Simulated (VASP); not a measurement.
# Settings for Au: formation energy: vacancy of Au

Au, defect, 63 atoms in the cell. PBE, supercell with a point defect; PAW potentials Au (PBE set). VASP 6.6.1.

Wanted: formation energy within 0.06 eV.

Defect: vacancy of Au; Atoms relaxed: yes.

The series start from Cutoff (eV): 290; LREAL: False; Force limit EDIFFG (eV/Å): -0.03; k-point spacing (1/Å): 0.6; Atoms of the host supercell: 8. Each series keeps the choices made before it, and each single choice may use up half of a tolerance. Times cover all steps of a run.

## Cutoff (eV)

| Cutoff (eV) | Formation energy (eV) | Time (s) |
|---|---|---|
| 180 | 0.462 | 41 |
| 230 | 0.388 | 51 |
| 290 | 0.392 | 63 |
| 370 (reference) | 0.396 | 80 |

Chosen: 230, the loosest value from which every tighter one stays within half of the tolerance.

## LREAL

| LREAL | Formation energy (eV) | Time (s) |
|---|---|---|
| False | 0.388 | 51 |
| Auto | 0.388 | 76 |

Chosen: False; no other choice that stays within half of the tolerance saves 30 % of the time.

## Force limit EDIFFG (eV/Å)

| Force limit EDIFFG (eV/Å) | Formation energy (eV) | Time (s) |
|---|---|---|
| -0.1 | 0.391 | 29 |
| -0.03 | 0.388 | 51 |
| -0.01 (reference) | 0.388 | 62 |

Chosen: -0.1.

## k-point spacing (1/Å)

| k-point spacing (1/Å) | Formation energy (eV) | Time (s) |
|---|---|---|
| 0.9 | 0.226 | 24 |
| 0.6 | 0.391 | 29 |
| 0.42 | 0.340 | 47 |
| 0.3 (reference) | 0.301 | 84 |

Chosen: 0.3; the next looser run is off by more than half of the tolerance, so convergence isn't shown beyond this value.

## Atoms of the host supercell

| Atoms of the host supercell | Formation energy (eV) | Time (s) |
|---|---|---|
| 8 | 0.301 | 84 |
| 27 | 0.496 | 466 |
| 64 (reference) | 0.410 | 4015 |

Chosen: 64; the next looser run is off by more than half of the tolerance, so convergence isn't shown beyond this value.

A joint check of all choices isn't shown.

## The input

INCAR.step1:
```
  PREC = Accurate
  ENCUT = 350
  EDIFF = 1E-7
  ISMEAR = 1
  SIGMA = 0.15
  ALGO = Normal
  LREAL = False
  LASPH = True
  NELM = 100
  LWAVE = False
  LCHARG = False
  IBRION = 2
  NSW = 30
  ISIF = 3
  EDIFFG = -0.005
  KPAR = 4
```

INCAR.step2:
```
  PREC = Accurate
  ENCUT = 230
  EDIFF = 1E-6
  ISMEAR = 1
  SIGMA = 0.15
  ALGO = Normal
  LREAL = False
  LASPH = True
  NELM = 100
  LWAVE = False
  LCHARG = False
  ISYM = 2
  KPAR = 2
  NCORE = 2
```

INCAR.step3, as INCAR.step2 but for:
```
- EDIFF = 1E-6
- ISYM = 2
+ EDIFF = 1E-5
+ ISYM = 0
+ IBRION = 2
+ NSW = 60
+ EDIFFG = -0.1
+ POTIM = 0.4
```

KPOINTS.step1:
```
k-points
0
Gamma
  14 14 14
```

KPOINTS.step2:
```
Automatic mesh
0
Gamma
  3 3 3
  0 0 0
```

POSCAR.step1:
```
Au
1.0
    0.0000000000      2.0350000000      2.0350000000
    2.0350000000      0.0000000000      2.0350000000
    2.0350000000      2.0350000000      0.0000000000
Au
1
Direct
    0.0000000000      0.0000000000      0.0000000000
```

POSCAR.step2:
```
Au
1.0
    0.0000000000      8.2951114741      8.2951114741
    8.2951114741      0.0000000000      8.2951114741
    8.2951114741      8.2951114741      0.0000000000
Au
64
Direct
    0.0000000000      0.0000000000      0.0000000000
    0.0000000000      0.0000000000      0.2500000000
    0.0000000000      0.0000000000      0.5000000000
    0.0000000000      0.0000000000      0.7500000000
    0.0000000000      0.2500000000      0.0000000000
    0.0000000000      0.2500000000      0.2500000000
    0.0000000000      0.2500000000      0.5000000000
    0.0000000000      0.2500000000      0.7500000000
    0.0000000000      0.5000000000      0.0000000000
    0.0000000000      0.5000000000      0.2500000000
    0.0000000000      0.5000000000      0.5000000000
    0.0000000000      0.5000000000      0.7500000000
    0.0000000000      0.7500000000      0.0000000000
    0.0000000000      0.7500000000      0.2500000000
    0.0000000000      0.7500000000      0.5000000000
    0.0000000000      0.7500000000      0.7500000000
    0.2500000000      0.0000000000      0.0000000000
    0.2500000000      0.0000000000      0.2500000000
    0.2500000000      0.0000000000      0.5000000000
    0.2500000000      0.0000000000      0.7500000000
    0.2500000000      0.2500000000      0.0000000000
    0.2500000000      0.2500000000      0.2500000000
    0.2500000000      0.2500000000      0.5000000000
    0.2500000000      0.2500000000      0.7500000000
    0.2500000000      0.5000000000      0.0000000000
    0.2500000000      0.5000000000      0.2500000000
    0.2500000000      0.5000000000      0.5000000000
    0.2500000000      0.5000000000      0.7500000000
    0.2500000000      0.7500000000      0.0000000000
    0.2500000000      0.7500000000      0.2500000000
    0.2500000000      0.7500000000      0.5000000000
    0.2500000000      0.7500000000      0.7500000000
    0.5000000000      0.0000000000      0.0000000000
    0.5000000000      0.0000000000      0.2500000000
    0.5000000000      0.0000000000      0.5000000000
    0.5000000000      0.0000000000      0.7500000000
    0.5000000000      0.2500000000      0.0000000000
    0.5000000000      0.2500000000      0.2500000000
    0.5000000000      0.2500000000      0.5000000000
    0.5000000000      0.2500000000      0.7500000000
    0.5000000000      0.5000000000      0.0000000000
    0.5000000000      0.5000000000      0.2500000000
    0.5000000000      0.5000000000      0.5000000000
    0.5000000000      0.5000000000      0.7500000000
    0.5000000000      0.7500000000      0.0000000000
    0.5000000000      0.7500000000      0.2500000000
    0.5000000000      0.7500000000      0.5000000000
    0.5000000000      0.7500000000      0.7500000000
    0.7500000000      0.0000000000      0.0000000000
    0.7500000000      0.0000000000      0.2500000000
    0.7500000000      0.0000000000      0.5000000000
    0.7500000000      0.0000000000      0.7500000000
    0.7500000000      0.2500000000      0.0000000000
    0.7500000000      0.2500000000      0.2500000000
    0.7500000000      0.2500000000      0.5000000000
    0.7500000000      0.2500000000      0.7500000000
    0.7500000000      0.5000000000      0.0000000000
    0.7500000000      0.5000000000      0.2500000000
    0.7500000000      0.5000000000      0.5000000000
    0.7500000000      0.5000000000      0.7500000000
    0.7500000000      0.7500000000      0.0000000000
    0.7500000000      0.7500000000      0.2500000000
    0.7500000000      0.7500000000      0.5000000000
    0.7500000000      0.7500000000      0.7500000000
```

POSCAR.step3:
```
Au
1.0
    0.0000000000      8.2951114741      8.2951114741
    8.2951114741      0.0000000000      8.2951114741
    8.2951114741      8.2951114741      0.0000000000
Au
63
Direct
    0.0009222300      0.0021639250      0.2484388400
    0.0000000000      0.0000000000      0.5000000000
    0.9993309310      0.0024170860      0.7480892360
    0.9974442780      0.2491681850      0.0071246780
    0.0000000000      0.2500000000      0.2500000000
    0.0000000000      0.2500000000      0.5000000000
    0.0016515750      0.2485533650      0.7453466570
    0.0000000000      0.5000000000      0.0000000000
    0.0000000000      0.5000000000      0.2500000000
    0.0000000000      0.5000000000      0.5000000000
    0.0000000000      0.5000000000      0.7500000000
    0.0020735100      0.7419229540      0.9968656240
    0.9996865620      0.7487824150      0.2476853840
    0.0000000000      0.7500000000      0.5000000000
    0.0000000000      0.7500000000      0.7500000000
    0.2512115570      0.9981736230      0.0038155000
    0.2500000000      0.0000000000      0.2500000000
    0.2500000000      0.0000000000      0.5000000000
    0.2459494220      0.0057503750      0.7508438710
    0.2500000000      0.2500000000      0.0000000000
    0.2500000000      0.2500000000      0.2500000000
    0.2500000000      0.2500000000      0.5000000000
    0.2500000000      0.2500000000      0.7500000000
    0.2500000000      0.5000000000      0.0000000000
    0.2500000000      0.5000000000      0.2500000000
    0.2500000000      0.5000000000      0.5000000000
    0.2500000000      0.5000000000      0.7500000000
    0.2462628590      0.7501567190      0.0041952420
    0.2500000000      0.7500000000      0.2500000000
    0.2500000000      0.7500000000      0.5000000000
    0.2500000000      0.7500000000      0.7500000000
    0.5000000000      0.0000000000      0.0000000000
    0.5000000000      0.0000000000      0.2500000000
    0.5000000000      0.0000000000      0.5000000000
    0.5000000000      0.0000000000      0.7500000000
    0.5000000000      0.2500000000      0.0000000000
    0.5000000000      0.2500000000      0.2500000000
    0.5000000000      0.2500000000      0.5000000000
    0.5000000000      0.2500000000      0.7500000000
    0.5000000000      0.5000000000      0.0000000000
    0.5000000000      0.5000000000      0.2500000000
    0.5000000000      0.5000000000      0.5000000000
    0.5000000000      0.5000000000      0.7500000000
    0.5000000000      0.7500000000      0.0000000000
    0.5000000000      0.7500000000      0.2500000000
    0.5000000000      0.7500000000      0.5000000000
    0.5000000000      0.7500000000      0.7500000000
    0.7516515750      0.9994092910      0.9961423060
    0.7515430780      0.9976853840      0.2474442780
    0.7500000000      0.0000000000      0.5000000000
    0.7500000000      0.0000000000      0.7500000000
    0.7500723320      0.2516395200      0.0009644230
    0.7500000000      0.2500000000      0.2500000000
    0.7500000000      0.2500000000      0.5000000000
    0.7500000000      0.2500000000      0.7500000000
    0.7500000000      0.5000000000      0.0000000000
    0.7500000000      0.5000000000      0.2500000000
    0.7500000000      0.5000000000      0.5000000000
    0.7500000000      0.5000000000      0.7500000000
    0.7500000000      0.7500000000      0.0000000000
    0.7500000000      0.7500000000      0.2500000000
    0.7500000000      0.7500000000      0.5000000000
    0.7500000000      0.7500000000      0.7500000000
```

Commands (each step's output is kept before the next begins):
```
cat potpaw_PBE.64/Au/POTCAR > POTCAR
cp INCAR.step1 INCAR
cp KPOINTS.step1 KPOINTS
cp POSCAR.step1 POSCAR
mpirun -np 4 vasp_std > vasp.out
rm WAVECAR CHG
cp INCAR.step2 INCAR
cp KPOINTS.step2 KPOINTS
cp POSCAR.step2 POSCAR
mpirun -np 4 vasp_std > vasp.out
rm WAVECAR CHG
cp INCAR.step3 INCAR
cp POSCAR.step3 POSCAR
mpirun -np 4 vasp_std > vasp.out
```

The chosen input took VASP 6.6.1 4015 s on 4 cores (Intel Xeon Platinum 8375C @ 2.90GHz (Ice Lake)), a shared host.

## An input that fails: NSW = 3

It ends without the result that was asked for.

Changes against the starting input:
```
(step 3)
- NSW = 60
+ NSW = 3
```
